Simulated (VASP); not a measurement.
# BiSbPt2 (P-6m2) in VASP: notebook, part 3 of 3

VASP 6.6.1.

## Step 7: Relaxation of cell and atoms, r2SCAN

This run uses another cell than the first one, of 21.98 Å³/atom, 1.038 times its volume.

File POSCAR:

```
BiSbPt2
1.0
    4.2759210000      0.0000000000      0.0000000000
   -2.1379600000      3.7030560000      0.0000000000
    0.0000000000      0.0000000000      5.5527030000
Sb Bi Pt
1 1 2
Direct
    0.3333333333      0.6666666667      0.5000000000
    0.0000000000      0.0000000000      0.0000000000
    0.6666666667      0.3333333333      0.7450180000
    0.6666666667      0.3333333333      0.2549820000
```

File INCAR.step1:

```
SYSTEM = BiSbPt2
ALGO = Normal ; EDIFF = 1E-4
ENCUT = 600 ; GGA = PE
ISMEAR = -1 ; LASPH = .True.
LCHARG = .False. ; LREAL = .False.
LWAVE = .True. ; NELM = 80
PREC = Accurate ; SIGMA = 0.15
```

File INCAR.step2:

```
SYSTEM = BiSbPt2
ALGO = Normal ; EDIFF = 1E-6
EDIFFG = -0.01 ; ENCUT = 600
IBRION = 2 ; ISIF = 3
ISMEAR = -1 ; ISTART = 1
LASPH = .True. ; LCHARG = .False.
LMIXTAU = .True. ; LREAL = .False.
LWAVE = .False. ; METAGGA = R2SCAN
NELM = 80 ; NSW = 50
PREC = Accurate ; SIGMA = 0.15
```

File KPOINTS:

```
k-points
0
Gamma
  6 6 4
  0 0 0
```

Potentials or basis: VASP PAW PBE potentials, release 64 (Sb, Bi_d, Pt).

The run is started by

```bash
cat potpaw_PBE.64/Sb/POTCAR potpaw_PBE.64/Bi_d/POTCAR potpaw_PBE.64/Pt/POTCAR > POTCAR
cp INCAR.step1 INCAR
mpirun -np 1 vasp_std > vasp.out
cp INCAR.step2 INCAR
mpirun -np 1 vasp_std > vasp.out
```

OUTCAR:

```text
SYSTEM = BiSbPt2
   EDIFF = 1E-6
   EDIFFG = -0.01
   ENCUT = 600
   IBRION = 2
   ISIF = 3
   ISMEAR = -1
   ISTART = 1
   LASPH = .True.
   LREAL = .False.
   METAGGA = R2SCAN
   NELM = 80
   NSW = 50
   PREC = Accurate

 ion  position               nearest neighbor table
   1  0.333  0.667  0.500-   3 2.82   4 2.82   3 2.82   4 2.82   3 2.82   4 2.82   2 3.72   2 3.72
                             2 3.72   2 3.72   2 3.72   2 3.72
   2  0.000  0.000  0.000-   3 2.85   4 2.85   3 2.85   4 2.85   3 2.85   4 2.85   1 3.72   1 3.72
                             1 3.72   1 3.72   1 3.72   1 3.72
   3  0.667  0.333  0.745-   4 2.72   1 2.82   1 2.82   1 2.82   4 2.83   2 2.85   2 2.85   2 2.85

   4  0.667  0.333  0.255-   3 2.72   1 2.82   1 2.82   1 2.82   3 2.83   2 2.85   2 2.85   2 2.85

  LATTYP: Found a hexagonal cell.
 ALAT       =     4.2759210000
 C/A-ratio  =     1.2985981266

  Lattice vectors:

 A1 = (   4.2759210000,   0.0000000000,   0.0000000000)
 A2 = (  -2.1379600000,   3.7030560000,   0.0000000000)
 A3 = (   0.0000000000,   0.0000000000,   5.5527030000)

Analysis of symmetry for initial positions (statically):
=====================================================================
 Subroutine PRICEL returns:
 Original cell was already a primitive cell.

 Routine SETGRP: Setting up the symmetry group for a
 hexagonal supercell.

 Subroutine GETGRP returns: Found 12 space group operations
 (whereof 12 operations were pure point group operations)
 out of a pool of 24 trial point group operations.

The static configuration has the point symmetry D_3h.

Analysis of symmetry for dynamics (positions and initial velocities):
=====================================================================
 Subroutine PRICEL returns:
 Original cell was already a primitive cell.

 Routine SETGRP: Setting up the symmetry group for a
 hexagonal supercell.

 Subroutine GETGRP returns: Found 12 space group operations
 (whereof 12 operations were pure point group operations)
 out of a pool of 24 trial point group operations.

The dynamic configuration has the point symmetry D_3h.

 Subroutine INISYM returns: Found 12 space group operations
 (whereof 12 operations are pure point group operations),
 and found     1 'primitive' translations

----------------------------------------------------------------------------------------

                                     Primitive cell

  volume of cell :      87.9214

  direct lattice vectors                    reciprocal lattice vectors
     4.275921000  0.000000000  0.000000000     0.233867745  0.135023581  0.000000000
    -2.137960000  3.703056000  0.000000000     0.000000000  0.270047226  0.000000000
     0.000000000  0.000000000  5.552703000     0.000000000  0.000000000  0.180092470

  length of vectors
     4.275921000  4.275920568  5.552703000     0.270047199  0.270047226  0.180092470

  position of ions in fractional coordinates (direct lattice)
     0.333333333  0.666666667  0.500000000
     0.000000000  0.000000000  0.000000000
     0.666666667  0.333333333  0.745018000
     0.666666667  0.333333333  0.254982000

  ion indices of the primitive-cell ions
   primitive index   ion index
                 1           1
                 2           2
                 3           3
                 4           4

----------------------------------------------------------------------------------------

 KPOINTS: k-points

Automatic generation of k-mesh.
 Grid dimensions read from file:
 generate k-points for:    6    6    4

 Generating k-lattice:

  Cartesian coordinates                     Fractional coordinates (reciprocal lattice)
     0.038977957  0.022503930  0.000000000     0.166666667  0.000000000  0.000000000
     0.000000000  0.045007871  0.000000000     0.000000000  0.166666667  0.000000000
     0.000000000  0.000000000  0.045023118     0.000000000  0.000000000  0.250000000

  Length of vectors
     0.045007866  0.045007871  0.045023118

  Shift w.r.t. Gamma in fractional coordinates (k-lattice)
     0.000000000  0.000000000  0.000000000

 Subroutine IBZKPT returns following result:
 ===========================================

 Found     21 irreducible k-points:

 Following reciprocal coordinates:
            Coordinates               Weight
  0.000000  0.000000  0.000000      1.000000
  0.166667 -0.000000  0.000000      6.000000
  0.333333  0.000000  0.000000      6.000000
  0.500000 -0.000000  0.000000      3.000000
  0.166667  0.166667  0.000000      6.000000
  0.333333  0.166667  0.000000     12.000000
[... 13 lines left out ...]
  0.333333  0.166667  0.500000     12.000000
  0.333333  0.333333  0.500000      2.000000
   k-points           NKPTS =     21   k-points in BZ     NKDIM =     21   number of bands    NBANDS=     24
   number of dos      NEDOS =    301   number of ions     NIONS =      4
   total plane-waves  NPLWV =  62208
   dimension x,y,z NGX =    36 NGY =   36 NGZ =   48
   dimension x,y,z NGXF=    72 NGYF=   72 NGZF=   96
   ions per type =               1   1   2
   NGX,Y,Z   is equivalent  to a cutoff of  14.00, 14.00, 14.37 a.u.
   NGXF,Y,Z  is equivalent  to a cutoff of  27.99, 27.99, 28.74 a.u.
 SYSTEM =  BiSbPt2
   PREC   = accura    normal or accurate (medium, high low for compatibility)
   ISTART =      1    job   : 0-new  1-cont  2-samecut
   ICHARG =      0    charge: 1-file 2-atom 10-const
   ISPIN  =      1    spin polarized calculation?
   LNONCOLLINEAR =      F non collinear calculations
   LSORBIT =      F    spin-orbit coupling
   LASPH  =      T    aspherical Exc in radial PAW
   ENCUT  =  600.0 eV  44.10 Ry    6.64 a.u.   8.54  8.54 11.09*2*pi/ulx,y,z
   NELM   =     80;   NELMIN=  2; NELMDL=  0     # of ELM steps
   EDIFF  = 0.1E-05   stopping-criterion for ELM
   LREAL  =      F    real-space projection
   EDIFFG = -.1E-01   stopping-criterion for IOM
   NSW    =     50    number of steps for IOM
   IBRION =      2    ionic relax: 0-MD 1-quasi-New 2-CG
   NFREE  =      1    steps in history (QN), initial steepest desc. (CG)
   ISIF   =      3    stress and relaxation
   ISYM   =      2    0-nonsym 1-usesym 2-fastsym
   POTIM  = 0.5000    time-step for ionic-motion
   TEBEG  =    0.0;   TEEND  =   0.0 temperature during run
   PSTRESS=    0.0 pullay stress
   NELECT =      40.0000    total number of electrons
   NUPDOWN=      -1.0000    fix difference up-down
   EMIN   =  10.00;   EMAX   =-10.00  energy-range for DOS
   EFERMI =   0.00;   METHOD = LEGACY
   ISMEAR =    -1;   SIGMA  =   0.15  broadening in eV -4-tet -1-fermi 0-gaus
   EFERMI_NEDOS =   21; number of points for ismear=-14 and -15
   IALGO  =     38    algorithm
   IMIX   =      4    mixing-type and parameters
     AMIX     =   0.40;   BMIX     =  1.00
     AMIX_MAG =   1.60;   BMIX_MAG =  1.00
  volume/ion in A,a.u.               =      21.98       148.33
  Fermi-wavevector in a.u.,A,eV,Ry     =   1.259109  2.379371 21.570074  1.585356
  Thomas-Fermi vector in A             =   2.392685
   LORBIT       =      0    0 simple, 1 ext, 2 COOP (PROOUT), +10 PAW based schemes
   METAGGA = R2SCAN    functional components
   LHFCALC =     F    Hartree Fock is set to
   AEXX    =    0.0000 exact exchange contribution
   IVDW    =     0    specifies the selected vdW correction
   LEPSILON=     F    determine dielectric tensor
   LRPA    =     F    only Hartree local field effects (RPA)
 conjugate gradient relaxation of ions
 non-spin polarized calculation
  energy-cutoff  :      600.00
  volume of cell :       87.92
 maximum number of plane-waves:      2958
 NGX is ok and might be reduce to    36
   NGX = 17   NGY = 17   NGZ = 23

--------------------------------------- Ionic step        1  -------------------------------------------

 number of electron      40.0000003 magnetization

 Free energy of the ion-electron system (eV)
  ---------------------------------------------------
  ext. energy  EPLUGINS =         0.00000000
  ---------------------------------------------------
  free energy    TOTEN  =      -188.64739524 eV

  energy without entropy =     -188.51339452  energy(sigma->0) =     -188.58039488

------------------------ aborting loop because EDIFF is reached ----------------------------------------

  FORCE on cell =-STRESS in cart. coord.  units (eV):
  Direction    XX          YY          ZZ          XY          YZ          ZX
  --------------------------------------------------------------------------------------
  -------------------------------------------------------------------------------------
  Total       -0.0128726     -0.0128726      0.4355392     -0.0000000      0.0000000      0.0000000
  in kB       -0.2345746     -0.2345745      7.9367642     -0.0000000      0.0000000      0.0000000
  external PRESSURE =       2.4892050 kB  Pullay stress =       0.0000000 kB
[... 137 lines left out ...]
  energy  without entropy=     -188.5159858012  energy(sigma->0) =     -188.58234267

--------------------------------------- Ionic step        5  -------------------------------------------

 number of electron      40.0000003 magnetization

 Free energy of the ion-electron system (eV)
  ---------------------------------------------------
  ext. energy  EPLUGINS =         0.00000000
  ---------------------------------------------------
  free energy    TOTEN  =      -188.64871140 eV

  energy without entropy =     -188.51587800  energy(sigma->0) =     -188.58229470

 E-fermi :   9.1426     XC(G=0): -12.0966

 val. band max:        9.1408808654   @ k =   0.1667   0.1667   0.2500
 cond. band min:       9.1569140221   @ k =   0.1667   0.1667   0.0000
 fundamental gap:      0.0160331567
 Fermi energy:         9.1425537561

 k-point     1 :       0.0000    0.0000    0.0000
  band No.  band energies     occupation
      1     -14.6207      2.00000
      2     -14.6207      2.00000
      3     -14.6172      2.00000
      4     -14.6172      2.00000
      5     -14.6042      2.00000
      6      -4.3269      2.00000
[... 587 lines left out ...]
  FREE ENERGIE OF THE ION-ELECTRON SYSTEM (eV)
  ---------------------------------------------------
  free  energy   TOTEN  =      -188.6487114044 eV

  energy  without entropy=     -188.5158779959  energy(sigma->0) =     -188.58229470

 reached required accuracy - stopping structural energy minimisation
```

Wall time 16 min (1 thread of AMD EPYC 9755, shared host); peak memory 0.26 GiB.

What came out:

- Free energy: -188.6487 eV
- Relaxed volume: 22.00 Å³/atom
- Relaxed cell: a = 4.267 Å, b = 4.267 Å, c = 5.583 Å, α = 90.00°, β = 90.00°, γ = 120.00°
- Space group after relaxing (to 0.05 Å): P-6m2 (No. 187)
- Energy gained by relaxing: 0.3 meV/atom
- Ionic steps: 5
- Pressure after relaxing: 0.0 GPa
- Largest force after relaxing: 0.007 eV/Å
- Band gap on the k mesh: zero (band 20 reaches 11.41 eV, above the bottom of band 21 at 7.55 eV)

Forces on the atoms (eV/Å):
```
Sb   0.000  0.000  0.000
Bi   0.000  0.000  0.000
Pt   0.000  0.000 -0.007
Pt   0.000  0.000  0.007
```

The path:
```csv
step,energy change (eV),largest force (eV/Å),pressure (GPa),volume (Å³)
1,0.0000,0.0332,0.25,87.92
2,-0.0007,0.0285,-0.43,88.36
3,-0.0009,0.0296,-0.26,88.24
4,-0.0013,0.0044,0.06,87.99
5,-0.0013,0.0074,0.03,88.02
```

Final structure:
```
CELL_PARAMETERS angstrom
4.26664 0.00000 0.00000
-2.13332 3.69502 0.00000
0.00000 0.00000 5.58310
ATOMIC_POSITIONS crystal
Sb 0.33333 0.66667 0.50000
Bi 0.00000 0.00000 0.00000
Pt 0.66667 0.33333 0.74449
Pt 0.66667 0.33333 0.25551
```

Caveat: the PAW data sets were made with another functional, which shifts forces and pressure a little; spin-orbit coupling is left out, which moves the levels of the heavy elements.

## Step 8: Overview

| task | level | potentials or basis | cell | cutoff (eV) | gap on the mesh (eV) | pressure (GPa) | relaxed volume (Å³/atom) | largest force (eV/Å) |
| --- | --- | --- | --- | --- | --- | --- | --- | --- |
| single point | LDA | VASP PAW LDA potentials, release 64 (Sb, Bi_d, Pt) | a = 4.223, b = 4.223, c = 5.488 Å, angles 90.0, 90.0, 120.0°, 4 atoms | 520 | none | 0.3 | - | - |
| single point | r2SCAN+D4 | VASP PAW PBE potentials, release 64 (Sb, Bi_d, Pt) | a = 4.250, b = 4.250, c = 5.566 Å, angles 90.0, 90.0, 120.0°, 4 atoms | 520 | none | 0.1 | - | 0.02 |
| single point | r2SCAN | VASP PAW PBE potentials, release 64 (Sb, Bi_d, Pt) | a = 4.266, b = 4.266, c = 5.580 Å, angles 90.0, 90.0, 120.0°, 4 atoms | 520 | none | 0.1 | - | 0.03 |
| relaxation of cell and atoms | LDA | VASP PAW LDA potentials, release 64 (Sb, Bi_d, Pt) | relaxed from a = 4.276, b = 4.276, c = 5.553 Å, angles 90.0, 90.0, 120.0°, 4 atoms | 600 | none | 0.0 | 21.25 | - |
| relaxation of cell and atoms | r2SCAN+D4 | VASP PAW PBE potentials, release 64 (Sb, Bi_d, Pt) | relaxed from a = 4.276, b = 4.276, c = 5.553 Å, angles 90.0, 90.0, 120.0°, 4 atoms | 600 | none | 0.0 | 21.79 | - |
| relaxation of cell and atoms | r2SCAN | VASP PAW PBE potentials, release 64 (Sb, Bi_d, Pt) | relaxed from a = 4.276, b = 4.276, c = 5.553 Å, angles 90.0, 90.0, 120.0°, 4 atoms | 600 | none | 0.0 | 22.00 | 0.01 |

Alike in all rows: no spin polarisation; k mesh 6 × 6 × 4; smearing fermi-dirac 0.15 eV.

Caveats: spin-orbit coupling is left out, which moves the levels of the heavy elements; the PAW data sets were made with another functional, which shifts forces and pressure a little (some runs); pairwise dispersion overbinds metals, which lowers pressure and volume (some runs).

Absolute energies hang on the potentials; compare differences alone.
